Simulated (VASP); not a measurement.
# Ba3CaO4 (P4mm) in VASP: single point with r2SCAN

Aim: the single point of Ba3CaO4 with r2SCAN.

Program: VASP 6.6.1. These are calculated values, not measurements. Logs are shortened: lines on timing, memory, paths and dates and some standing lists are left out, and cuts for length are marked.

## (1) The cell of the first run

It takes space group P4mm (No. 99, tetragonal). Conventional cell: a = 5.479 Å, b = 5.479 Å, c = 5.479 Å, α = 90.00°, β = 90.00°, γ = 90.00°. Ba (site symmetry 4mm) has 6 O at 2.73 to 2.74 Å within 3.6 Å. Ba (site symmetry 2mm) has 6 O at 2.71 to 2.77 Å within 3.6 Å. Ca (site symmetry 4mm) has 5 O at 2.20 to 2.75 Å within 2.9 Å. O (site symmetry 4mm) has 6 Ba at 2.73 to 2.74 Å within 3.6 Å. Within 2.9 Å of O (site symmetry 4mm) lie 1 Ca at 2.20 Å and 4 Ba at 2.77 Å. O (site symmetry 2mm) has 4 Ba at 2.71 to 2.77 Å and 2 Ca at 2.75 Å and 2 O at 3.64 Å within 3.7 Å.

## (2) Single point, r2SCAN

File POSCAR:

```
Ba3CaO4
1.0
    5.4787720000      0.0000000000      0.0000000000
    0.0000000000      5.4787720000      0.0000000000
    0.0000000000      0.0000000000      5.4787720000
Ba Ca O
3 1 4
Direct
    0.0000000000      0.0000000000      0.5101472503
    0.0000000000      0.5000000000      0.0084853507
    0.5000000000      0.0000000000      0.0084853507
    0.5000000000      0.5000000000      0.5375320581
    0.0000000000      0.0000000000      0.0092071410
    0.5000000000      0.5000000000     -0.0610743899
    0.5000000000      0.0000000000      0.5027346196
    0.0000000000      0.5000000000      0.5027346196
```

File INCAR.step1:

```
  PREC = Accurate
  ENCUT = 910
  ISMEAR = 0
  SIGMA = 0.01
  LREAL = False
  LASPH = True
  NELM = 120
  NBANDS = 42
  GGA = PE
  ALGO = Normal
  EDIFF = 1E-5
  LWAVE = True
  LCHARG = False
  GGA_COMPAT = False
```

File INCAR.step2:

```
  PREC = Accurate
  ENCUT = 910
  EDIFF = 1E-6
  ISMEAR = 0
  SIGMA = 0.01
  LREAL = False
  LASPH = True
  NELM = 120
  ALGO = Normal
  ISIF = 2
  LWAVE = False
  LCHARG = True
  METAGGA = R2SCAN
  LMIXTAU = True
  LELF = True
  LVHAR = True
  NBANDS = 42
  ISTART = 1
  GGA_COMPAT = False
```

File KPOINTS:

```
regular mesh
0
Gamma
  3 3 3
```

Potentials or basis: VASP PAW PBE potentials, release 64 (Ba_sv, Ca_sv, O_h).

Run with:

```console
> cat potpaw_PBE.64/Ba_sv/POTCAR potpaw_PBE.64/Ca_sv/POTCAR potpaw_PBE.64/O_h/POTCAR > POTCAR
> cp INCAR.step1 INCAR
> mpirun -np 1 vasp_std > vasp.out
> cp INCAR.step2 INCAR
> mpirun -np 1 vasp_std > vasp.out
```

OUTCAR:

```text
PREC = Accurate
   ENCUT = 910
   EDIFF = 1E-6
   ISMEAR = 0
   LREAL = False
   LASPH = True
   NELM = 120
   ISIF = 2
   METAGGA = R2SCAN
   ISTART = 1

 ion  position               nearest neighbor table
   1  0.000  0.000  0.510-   5 2.73   7 2.74   8 2.74   8 2.74   7 2.74   5 2.74   2 3.87   2 3.87
                             3 3.87   3 3.87   4 3.88   4 3.88   4 3.88   4 3.88   3 3.88   2 3.88
   2  0.000  0.500  0.008-   8 2.71   5 2.74   5 2.74   6 2.77   6 2.77   8 2.77   4 3.76   4 3.76
                             1 3.87   1 3.87   3 3.87   3 3.87   3 3.87   3 3.87   1 3.88   1 3.88
   3  0.500  0.000  0.008-   7 2.71   5 2.74   5 2.74   6 2.77   6 2.77   7 2.77   4 3.76   4 3.76
                             1 3.87   1 3.87   2 3.87   2 3.87   2 3.87   2 3.87   1 3.88   1 3.88
   4  0.500  0.500  0.538-   6 2.20   3 3.76   2 3.76   3 3.76   2 3.76   1 3.88   1 3.88   1 3.88
                             1 3.88
   5  0.000  0.000  0.009-   1 2.73   2 2.74   3 2.74   2 2.74   3 2.74   1 2.74
   6  0.500  0.500  0.939-   4 2.20   3 2.77   2 2.77   3 2.77   2 2.77
   7  0.500  0.000  0.503-   3 2.71   1 2.74   1 2.74   3 2.77
   8  0.000  0.500  0.503-   2 2.71   1 2.74   1 2.74   2 2.77

  LATTYP: Found a simple cubic cell.
 ALAT       =     5.4787720000

  Lattice vectors:

 A1 = (   5.4787720000,   0.0000000000,   0.0000000000)
 A2 = (   0.0000000000,   5.4787720000,   0.0000000000)
 A3 = (   0.0000000000,   0.0000000000,   5.4787720000)

Analysis of symmetry for initial positions (statically):
=====================================================================
 Subroutine PRICEL returns:
 Original cell was already a primitive cell.

 Routine SETGRP: Setting up the symmetry group for a
 simple cubic supercell.

 Subroutine GETGRP returns: Found  8 space group operations
 (whereof  8 operations were pure point group operations)
 out of a pool of 48 trial point group operations.

The static configuration has the point symmetry C_4v.

Analysis of symmetry for dynamics (positions and initial velocities):
=====================================================================
 Subroutine PRICEL returns:
 Original cell was already a primitive cell.

 Routine SETGRP: Setting up the symmetry group for a
 simple cubic supercell.

 Subroutine GETGRP returns: Found  8 space group operations
 (whereof  8 operations were pure point group operations)
 out of a pool of 48 trial point group operations.

The dynamic configuration has the point symmetry C_4v.

 Subroutine INISYM returns: Found  8 space group operations
 (whereof  8 operations are pure point group operations),
 and found     1 'primitive' translations

----------------------------------------------------------------------------------------

                                     Primitive cell

  volume of cell :     164.4560

  direct lattice vectors                    reciprocal lattice vectors
     5.478772000  0.000000000  0.000000000     0.182522653  0.000000000  0.000000000
     0.000000000  5.478772000  0.000000000     0.000000000  0.182522653  0.000000000
     0.000000000  0.000000000  5.478772000     0.000000000  0.000000000  0.182522653

  length of vectors
     5.478772000  5.478772000  5.478772000     0.182522653  0.182522653  0.182522653

  position of ions in fractional coordinates (direct lattice)
     0.000000000  0.000000000  0.510147250
     0.000000000  0.500000000  0.008485351
     0.500000000  0.000000000  0.008485351
     0.500000000  0.500000000  0.537532058
     0.000000000  0.000000000  0.009207141
     0.500000000  0.500000000  0.938925610
     0.500000000  0.000000000  0.502734620
     0.000000000  0.500000000  0.502734620

  ion indices of the primitive-cell ions
   primitive index   ion index
                 1           1
                 2           2
                 3           3
                 4           4
                 5           5
                 6           6
                 7           7
                 8           8

----------------------------------------------------------------------------------------

 KPOINTS: regular mesh

Automatic generation of k-mesh.
 Grid dimensions read from file:
 generate k-points for:    3    3    3

 Generating k-lattice:

  Cartesian coordinates                     Fractional coordinates (reciprocal lattice)
     0.060840884  0.000000000  0.000000000     0.333333333  0.000000000  0.000000000
     0.000000000  0.060840884  0.000000000     0.000000000  0.333333333  0.000000000
     0.000000000  0.000000000  0.060840884     0.000000000  0.000000000  0.333333333

  Length of vectors
     0.060840884  0.060840884  0.060840884

  Shift w.r.t. Gamma in fractional coordinates (k-lattice)
     0.000000000  0.000000000  0.000000000

 Subroutine IBZKPT returns following result:
 ===========================================

 Found      6 irreducible k-points:

 Following reciprocal coordinates:
            Coordinates               Weight
  0.000000  0.000000  0.000000      1.000000
  0.333333  0.000000  0.000000      4.000000
  0.000000  0.000000  0.333333      2.000000
  0.333333  0.333333  0.000000      4.000000
  0.000000  0.333333  0.333333      8.000000
  0.333333  0.333333  0.333333      8.000000
   k-points           NKPTS =      6   k-points in BZ     NKDIM =      6   number of bands    NBANDS=     42
   number of dos      NEDOS =    301   number of ions     NIONS =      8
   total plane-waves  NPLWV = 157464
   dimension x,y,z NGX =    54 NGY =   54 NGZ =   54
   dimension x,y,z NGXF=   108 NGYF=  108 NGZF=  108
   ions per type =               3   1   4
   NGX,Y,Z   is equivalent  to a cutoff of  16.39, 16.39, 16.39 a.u.
   NGXF,Y,Z  is equivalent  to a cutoff of  32.77, 32.77, 32.77 a.u.
 SYSTEM =  unknown system
   PREC   = accura    normal or accurate (medium, high low for compatibility)
   ISTART =      1    job   : 0-new  1-cont  2-samecut
   ICHARG =      0    charge: 1-file 2-atom 10-const
   ISPIN  =      1    spin polarized calculation?
   LNONCOLLINEAR =      F non collinear calculations
   LSORBIT =      F    spin-orbit coupling
   LASPH  =      T    aspherical Exc in radial PAW
   ENCUT  =  910.0 eV  66.88 Ry    8.18 a.u.  13.48 13.48 13.48*2*pi/ulx,y,z
   NELM   =    120;   NELMIN=  2; NELMDL=  0     # of ELM steps
   EDIFF  = 0.1E-05   stopping-criterion for ELM
   LREAL  =      F    real-space projection
   EDIFFG = 0.1E-04   stopping-criterion for IOM
   NSW    =      0    number of steps for IOM
   IBRION =     -1    ionic relax: 0-MD 1-quasi-New 2-CG
   NFREE  =      0    steps in history (QN), initial steepest desc. (CG)
   ISIF   =      2    stress and relaxation
   ISYM   =      2    0-nonsym 1-usesym 2-fastsym
   POTIM  = 0.5000    time-step for ionic-motion
   TEBEG  =    0.0;   TEEND  =   0.0 temperature during run
   PSTRESS=    0.0 pullay stress
   NELECT =      64.0000    total number of electrons
   NUPDOWN=      -1.0000    fix difference up-down
   EMIN   =  10.00;   EMAX   =-10.00  energy-range for DOS
   EFERMI =   0.00;   METHOD = LEGACY
   ISMEAR =     0;   SIGMA  =   0.01  broadening in eV -4-tet -1-fermi 0-gaus
   EFERMI_NEDOS =   21; number of points for ismear=-14 and -15
   IALGO  =     38    algorithm
   IMIX   =      4    mixing-type and parameters
     AMIX     =   0.40;   BMIX     =  1.00
     AMIX_MAG =   1.60;   BMIX_MAG =  1.00
  volume/ion in A,a.u.               =      20.56       138.73
  Fermi-wavevector in a.u.,A,eV,Ry     =   1.195230  2.258658 19.436949  1.428575
  Thomas-Fermi vector in A             =   2.331201
   LORBIT       =      0    0 simple, 1 ext, 2 COOP (PROOUT), +10 PAW based schemes
   METAGGA = R2SCAN    functional components
   LHFCALC =     F    Hartree Fock is set to
   AEXX    =    0.0000 exact exchange contribution
   IVDW    =     0    specifies the selected vdW correction
   LEPSILON=     F    determine dielectric tensor
   LRPA    =     F    only Hartree local field effects (RPA)
 non-spin polarized calculation
 Gauss-broadening in eV      SIGMA  =   0.01
  energy-cutoff  :      910.00
  volume of cell :      164.46
 maximum number of plane-waves:     10291
 NGX is ok and might be reduce to    54
   NGX = 27   NGY = 27   NGZ = 27

 number of electron      64.0000003 magnetization

 Free energy of the ion-electron system (eV)
  ---------------------------------------------------
  ext. energy  EPLUGINS =         0.00000000
  ---------------------------------------------------
  free energy    TOTEN  =      -131.93352433 eV

  energy without entropy =     -131.93352433  energy(sigma->0) =     -131.93352433

 E-fermi :   1.8933     XC(G=0): -10.0260

 val. band max:        1.8139186625   @ k =   0.0000   0.0000   0.0000
 cond. band min:       4.3458930671   @ k =   0.0000   0.0000   0.0000
 fundamental gap:      2.5319744046
 Fermi energy:         1.8932808094

 k-point     1 :       0.0000    0.0000    0.0000
  band No.  band energies     occupation
      1     -39.3879      2.00000
      2     -24.7366      2.00000
      3     -24.4845      2.00000
      4     -24.3445      2.00000
      5     -19.6491      2.00000
      6     -19.5357      2.00000
[... 34 lines left out ...]
     41       7.8904      0.00000
     42       8.2481      0.00000

 k-point     2 :       0.3333    0.0000    0.0000
  band No.  band energies     occupation
      1     -39.3878      2.00000
      2     -24.6694      2.00000
      3     -24.5348      2.00000
      4     -24.3506      2.00000
      5     -19.6502      2.00000
      6     -19.5487      2.00000
[... 34 lines left out ...]
     41       7.9809      0.00000
     42       8.3758      0.00000

 k-point     3 :       0.0000    0.0000    0.3333
  band No.  band energies     occupation
      1     -39.3878      2.00000
      2     -24.6936      2.00000
      3     -24.4790      2.00000
      4     -24.3823      2.00000
      5     -19.6626      2.00000
      6     -19.5353      2.00000
[... 34 lines left out ...]
     41       8.0882      0.00000
     42       8.4767      0.00000

 k-point     4 :       0.3333    0.3333    0.0000
  band No.  band energies     occupation
      1     -39.3878      2.00000
      2     -24.6203      2.00000
      3     -24.5494      2.00000
      4     -24.3712      2.00000
      5     -19.6514      2.00000
      6     -19.5510      2.00000
[... 34 lines left out ...]
     41       8.2843      0.00000
     42       8.7534      0.00000

 k-point     5 :       0.0000    0.3333    0.3333
  band No.  band energies     occupation
      1     -39.3878      2.00000
      2     -24.6351      2.00000
      3     -24.5261      2.00000
      4     -24.3797      2.00000
      5     -19.6663      2.00000
      6     -19.5505      2.00000
[... 34 lines left out ...]
     41       7.9923      0.00000
     42       8.5248      0.00000

 k-point     6 :       0.3333    0.3333    0.3333
  band No.  band energies     occupation
      1     -39.3877      2.00000
      2     -24.5991      2.00000
      3     -24.5433      2.00000
      4     -24.3815      2.00000
      5     -19.6704      2.00000
      6     -19.5530      2.00000
[... 34 lines left out ...]
     41       8.4972      0.00000
     42       8.5272      0.00000

------------------------ aborting loop because EDIFF is reached ----------------------------------------

  FORCE on cell =-STRESS in cart. coord.  units (eV):
  Direction    XX          YY          ZZ          XY          YZ          ZX
  --------------------------------------------------------------------------------------
  -------------------------------------------------------------------------------------
  Total       -1.7882603     -1.7882603      1.2066470      0.0000000      0.0000000      0.0000000
  in kB      -17.4217446    -17.4217446     11.7555010      0.0000000      0.0000000      0.0000000
  external PRESSURE =      -7.6959961 kB  Pullay stress =       0.0000000 kB

 VOLUME and BASIS-vectors are now :
 -----------------------------------------------------------------------------
  energy-cutoff  :      910.00
  volume of cell :      164.46
      direct lattice vectors                 reciprocal lattice vectors
     5.478772000  0.000000000  0.000000000     0.182522653  0.000000000  0.000000000
     0.000000000  5.478772000  0.000000000     0.000000000  0.182522653  0.000000000
     0.000000000  0.000000000  5.478772000     0.000000000  0.000000000  0.182522653

 POSITION                                       TOTAL-FORCE (eV/Angst)
 -----------------------------------------------------------------------------------
      0.00000      0.00000      2.79498        -0.000000      0.000000      0.000473
      0.00000      2.73939      0.04649        -0.000000      0.000000      0.005091
      2.73939      0.00000      0.04649        -0.000000      0.000000      0.005091
      2.73939      2.73939      2.94502         0.000000     -0.000000     -0.103425
      0.00000      0.00000      0.05044        -0.000000      0.000000      0.011879
      2.73939      2.73939      5.14416        -0.000000     -0.000000      0.060000
      2.73939      0.00000      2.75437        -0.000000      0.000000      0.010446
      0.00000      2.73939      2.75437        -0.000000      0.000000      0.010446
 -----------------------------------------------------------------------------------
    total drift:                                0.000000     -0.000000     -0.001163

  FREE ENERGIE OF THE ION-ELECTRON SYSTEM (eV)
  ---------------------------------------------------
  free  energy   TOTEN  =      -131.9335243313 eV

  energy  without entropy=     -131.9335243313  energy(sigma->0) =     -131.93352433
```

It took 7.3 min on 1 thread of Intel Xeon Platinum 8259CL at 2.50GHz (Skylake/Cascade Lake), shared host; peak memory 0.47 GiB.

What came out:

| Quantity | Value |
| --- | --- |
| Free energy | -131.9335 eV |
| Pressure | -0.8 GPa |
| Largest force | 0.103 eV/Å |
| Band gap on the k mesh | 2.53 eV |

Forces in eV/Å, atoms in the order of the input:
```
Ba   0.000  0.000  0.000
Ba   0.000  0.000  0.005
Ba   0.000  0.000  0.005
Ca   0.000  0.000 -0.103
O    0.000  0.000  0.012
O    0.000  0.000  0.060
O    0.000  0.000  0.010
O    0.000  0.000  0.010
```

Stress tensor (GPa, compression positive):
```
-1.74  0.00  0.00
 0.00 -1.74  0.00
 0.00  0.00  1.18
```

Caveat: the cutoff is under 1.25 times the usual one of these potentials, so pressure, stress and relaxed cells hold a basis-set (Pulay) error; the PAW data sets were made with another functional, which shifts forces and pressure a little; spin-orbit coupling is left out, which moves the levels of the heavy elements; an odd mesh through Γ misses points on the zone boundary, where band edges can lie.
